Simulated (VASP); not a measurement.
# ScPt3 (Pm-3m) in VASP: notebook, part 2 of 2

VASP 6.6.1. The steps go on from the part before.

## Step 3: Single point, r2SCAN

This run uses another cell than the first one, of 15.13 Å³/atom.

Contents of POSCAR:

```
ScPt3
1.0
    3.9260678800      0.0000000000      0.0000000000
    0.0000000000      3.9260678800      0.0000000000
    0.0000000000      0.0000000000      3.9260678800
Sc Pt
1 3
Direct
    0.0000000000      0.0000000000      0.0000000000
    0.0000000000      0.5000000000      0.5000000000
    0.5000000000      0.0000000000      0.5000000000
    0.5000000000      0.5000000000      0.0000000000
```

Contents of INCAR.step1:

```
SYSTEM = ScPt3
PREC = Accurate
ENCUT = 630
ISMEAR = -1
SIGMA = 0.1
LREAL = .False.
LASPH = .True.
NELM = 120
NBANDS = 40
GGA = PE
ALGO = Normal
EDIFF = 1E-5
LWAVE = .True.
LCHARG = .False.
GGA_COMPAT = .False.
```

Contents of INCAR.step2:

```
SYSTEM = ScPt3
PREC = Accurate
ENCUT = 630
EDIFF = 1E-6
ISMEAR = -1
SIGMA = 0.1
LREAL = .False.
LASPH = .True.
NELM = 120
ALGO = Normal
ISIF = 2
LWAVE = .False.
LCHARG = .False.
METAGGA = R2SCAN
LMIXTAU = .True.
NBANDS = 40
ISTART = 1
GGA_COMPAT = .False.
```

Contents of KPOINTS:

```
regular mesh
0
Gamma
  9 9 9
  0 0 0
```

Potentials or basis: VASP PAW PBE potentials, release 64 (Sc_sv, Pt_sv_GW).

The run is started by

```
$ cat potpaw_PBE.64/Sc_sv/POTCAR potpaw_PBE.64/Pt_sv_GW/POTCAR > POTCAR
$ cp INCAR.step1 INCAR
$ mpirun -np 1 vasp_std > vasp.out
$ cp INCAR.step2 INCAR
$ mpirun -np 1 vasp_std > vasp.out
```

OUTCAR:

```text
SYSTEM = ScPt3
   PREC = Accurate
   ENCUT = 630
   EDIFF = 1E-6
   ISMEAR = -1
   LREAL = .False.
   LASPH = .True.
   NELM = 120
   ISIF = 2
   METAGGA = R2SCAN
   ISTART = 1

 ion  position               nearest neighbor table
   1  0.000  0.000  0.000-   2 2.78   3 2.78   4 2.78   2 2.78   3 2.78   2 2.78   4 2.78   2 2.78
                             3 2.78   4 2.78   3 2.78   4 2.78
   2  0.000  0.500  0.500-   1 2.78   3 2.78   4 2.78   1 2.78   4 2.78   1 2.78   3 2.78   1 2.78
                             3 2.78   4 2.78   4 2.78   3 2.78
   3  0.500  0.000  0.500-   1 2.78   2 2.78   4 2.78   1 2.78   4 2.78   2 2.78   4 2.78   4 2.78
                             1 2.78   2 2.78   1 2.78   2 2.78
   4  0.500  0.500  0.000-   1 2.78   2 2.78   3 2.78   2 2.78   3 2.78   1 2.78   3 2.78   3 2.78
                             1 2.78   2 2.78   2 2.78   1 2.78

  LATTYP: Found a simple cubic cell.
 ALAT       =     3.9260678800

  Lattice vectors:

 A1 = (   3.9260678800,   0.0000000000,   0.0000000000)
 A2 = (   0.0000000000,   3.9260678800,   0.0000000000)
 A3 = (   0.0000000000,   0.0000000000,   3.9260678800)

[... 176 lines left out ...]

 E-fermi :   9.6199     XC(G=0): -14.6958

 val. band max:        9.6052559718   @ k =   0.4444   0.1111   0.1111
 cond. band min:       9.6408594515   @ k =   0.2222   0.2222   0.0000
 fundamental gap:      0.0356034796
 Fermi energy:         9.6199395745

 k-point     1 :       0.0000    0.0000    0.0000
  band No.  band energies     occupation
      1     -91.0373      2.00000
      2     -90.9992      2.00000
      3     -90.9992      2.00000
      4     -44.7999      2.00000
      5     -44.7999      2.00000
      6     -44.7999      2.00000
[... 1021 lines left out ...]
     39      15.2402      0.00000
     40      15.6494      0.00000

 [... further k-points ...]

------------------------ aborting loop because EDIFF is reached ----------------------------------------

  FORCE on cell =-STRESS in cart. coord.  units (eV):
  Direction    XX          YY          ZZ          XY          YZ          ZX
  --------------------------------------------------------------------------------------
  -------------------------------------------------------------------------------------
  Total        3.6931866      3.6931866      3.6931866      0.0000000      0.0000000     -0.0000000
  in kB       97.7773861     97.7773861     97.7773861      0.0000000      0.0000000     -0.0000000
  external PRESSURE =      97.7773861 kB  Pullay stress =       0.0000000 kB

 VOLUME and BASIS-vectors are now :
 -----------------------------------------------------------------------------
  energy-cutoff  :      630.00
  volume of cell :       60.52
      direct lattice vectors                 reciprocal lattice vectors
     3.926067880  0.000000000  0.000000000     0.254707771  0.000000000  0.000000000
     0.000000000  3.926067880  0.000000000     0.000000000  0.254707771  0.000000000
     0.000000000  0.000000000  3.926067880     0.000000000  0.000000000  0.254707771

 POSITION                                       TOTAL-FORCE (eV/Angst)
 -----------------------------------------------------------------------------------
      0.00000      0.00000      0.00000         0.000000      0.000000      0.000000
      0.00000      1.96303      1.96303         0.000000      0.000000      0.000000
      1.96303      0.00000      1.96303         0.000000      0.000000      0.000000
      1.96303      1.96303      0.00000         0.000000      0.000000      0.000000
 -----------------------------------------------------------------------------------
    total drift:                                0.000000     -0.000000     -0.000000

  FREE ENERGIE OF THE ION-ELECTRON SYSTEM (eV)
  ---------------------------------------------------
  free  energy   TOTEN  =      -170.0479595913 eV

  energy  without entropy=     -169.9723142409  energy(sigma->0) =     -170.01013692
```

OSZICAR.step1:

```text
N       E                     dE             d eps       ncg     rms          rms(c)
DAV:   1     0.137932314358E+04    0.13793E+04   -0.41967E+04  2896   0.220E+03
DAV:   2     0.106606674301E+03   -0.12727E+04   -0.12325E+04  3072   0.775E+02
DAV:   3    -0.260514614736E+02   -0.13266E+03   -0.11996E+03  3952   0.249E+02
DAV:   4    -0.329765589596E+02   -0.69251E+01   -0.67320E+01  3896   0.581E+01
DAV:   5    -0.331266814175E+02   -0.15012E+00   -0.14935E+00  3424   0.690E+00    0.122E+02
DAV:   6    -0.291969586315E+02    0.39297E+01   -0.16183E+01  3848   0.266E+01    0.632E+01
DAV:   7    -0.293279419240E+02   -0.13098E+00   -0.62384E+00  3896   0.247E+01    0.253E+01
DAV:   8    -0.285552015031E+02    0.77274E+00   -0.27457E+00  3824   0.197E+01    0.544E+00
DAV:   9    -0.285023389427E+02    0.52863E-01   -0.19913E-01  3968   0.408E+00    0.192E+00
DAV:  10    -0.285028701063E+02   -0.53116E-03   -0.84389E-03  3168   0.509E-01    0.128E+00
DAV:  11    -0.285026025198E+02    0.26759E-03   -0.14698E-03  3920   0.376E-01    0.244E-01
DAV:  12    -0.285023880596E+02    0.21446E-03   -0.43219E-04  3464   0.138E-01    0.147E-01
DAV:  13    -0.285023742468E+02    0.13813E-04   -0.53561E-05  2560   0.451E-02    0.369E-02
DAV:  14    -0.285023731020E+02    0.11448E-05   -0.57271E-06  1520   0.258E-02
   1 F= -.28502373E+02 E0= -.28462588E+02  d E =-.795709E-01
```

It took 3.8 min on 1 thread of Intel Xeon Platinum 8259CL at 2.50GHz (Skylake/Cascade Lake), shared host; peak memory 0.25 GiB.

What came out:

```yaml
Free_energy: -170.0480 eV
Pressure: 9.8 GPa
Band_gap_on_the_k_mesh: zero (an odd number of electrons rules out a gap without spin polarisation)
```

Caveat: the cell stands under pressure; the PAW data sets were made with another functional, which shifts forces and pressure a little; spin-orbit coupling is left out, which moves the levels of the heavy elements.

## Step 4: Relaxation of the atoms, r2SCAN

This run uses another cell than the first one, of 16.07 Å³/atom.

Contents of POSCAR:

```
ScPt3
1.0
    4.0062137500      0.0000000000      0.0000000000
    0.0000000000      4.0062137500      0.0000000000
    0.0000000000      0.0000000000      4.0062137500
Sc Pt
1 3
Direct
    0.0000000000      0.0000000000      0.0000000000
    0.0000000000      0.5000000000      0.5000000000
    0.5000000000      0.0000000000      0.5000000000
    0.5000000000      0.5000000000      0.0000000000
```

Contents of INCAR.step1:

```
SYSTEM = ScPt3
ALGO = Normal ; EDIFF = 1E-4
ENCUT = 520 ; GGA = PE
ISMEAR = -1 ; LASPH = .True.
LCHARG = .False. ; LREAL = .False.
LWAVE = .True. ; NELM = 100
PREC = Accurate ; SIGMA = 0.1
```

Contents of INCAR.step2:

```
SYSTEM = ScPt3
ALGO = Normal ; EDIFF = 1E-6
EDIFFG = -0.01 ; ENCUT = 520
IBRION = 2 ; ISIF = 2
ISMEAR = -1 ; ISTART = 1
LASPH = .True. ; LCHARG = .False.
LMIXTAU = .True. ; LREAL = .False.
LWAVE = .False. ; METAGGA = R2SCAN
NELM = 100 ; NSW = 50
PREC = Accurate ; SIGMA = 0.1
```

Contents of KPOINTS:

```
k-points
0
Gamma
  9 9 9
  0 0 0
```

Potentials or basis: VASP PAW PBE potentials, release 64 (Sc_sv, Pt).

The run is started by

```
$ cat potpaw_PBE.64/Sc_sv/POTCAR potpaw_PBE.64/Pt/POTCAR > POTCAR
$ cp INCAR.step1 INCAR
$ mpirun -np 1 vasp_std > vasp.out
$ cp INCAR.step2 INCAR
$ mpirun -np 1 vasp_std > vasp.out
```

Wall time 1.8 min (1 thread of Intel Xeon Platinum 8559C (Emerald Rapids), shared host); peak memory 0.2 GiB.

It converged, with:

- Free energy: -170.3859 eV
- Pressure after relaxing: -3.5 GPa
- Band gap on the k mesh: zero (an odd number of electrons rules out a gap without spin polarisation)

Final structure:
```
Sc Pt
1.0
     4.00621    0.00000    0.00000
     0.00000    4.00621    0.00000
     0.00000    0.00000    4.00621
Sc Pt
1 3
Direct
  0.00000 0.00000 0.00000
  0.00000 0.50000 0.50000
  0.50000 0.00000 0.50000
  0.50000 0.50000 0.00000
```

Levels at points of the mesh, in eV from the Fermi level:
| k point | band 16 | band 17 | band 18 | band 19 | band 20 | band 21 | band 22 | band 23 | band 24 |
| --- | --- | --- | --- | --- | --- | --- | --- | --- | --- |
| (0.00, 0.00, 0.00) | -1.13 | -0.07 | 0.47 | 0.47 | 0.47 | 2.49 | 2.49 | 2.49 | 3.40 |

Caveat: the relaxation stopped at its first step, so nothing moved; the PAW data sets were made with another functional, which shifts forces and pressure a little; spin-orbit coupling is left out, which moves the levels of the heavy elements.

## Step 5: Summary

| task | potentials or basis | cell | cutoff (eV) | gap on the mesh (eV) | pressure (GPa) |
| --- | --- | --- | --- | --- | --- |
| single point | VASP PAW PBE potentials, release 64 (Sc_sv, Pt_sv_GW) | a = 4.058 Å, 4 atoms | 630 | none | -11.1 |
| single point | VASP PAW PBE potentials, release 64 (Sc_sv, Pt_sv_GW) | a = 3.926 Å, 4 atoms | 630 | none | 9.8 |
| relaxation of the atoms | VASP PAW PBE potentials, release 64 (Sc_sv, Pt) | atoms relaxed from a = 4.006 Å, 4 atoms | 520 | none | -3.5 |

Alike in all rows: level r2SCAN; no spin polarisation; k mesh 9 × 9 × 9; smearing fermi-dirac 0.1 eV.

Caveats: the PAW data sets were made with another functional, which shifts forces and pressure a little; spin-orbit coupling is left out, which moves the levels of the heavy elements; the cell stands under tension (at least some runs); the cell stands under pressure (at least some runs); the relaxation stopped at its first step, so nothing moved (at least some runs).

Total energies depend on the potentials used, so only differences within one code and one set of settings carry meaning.

The gap in the log of VASP goes by the Fermi energy; the results here count the filled bands.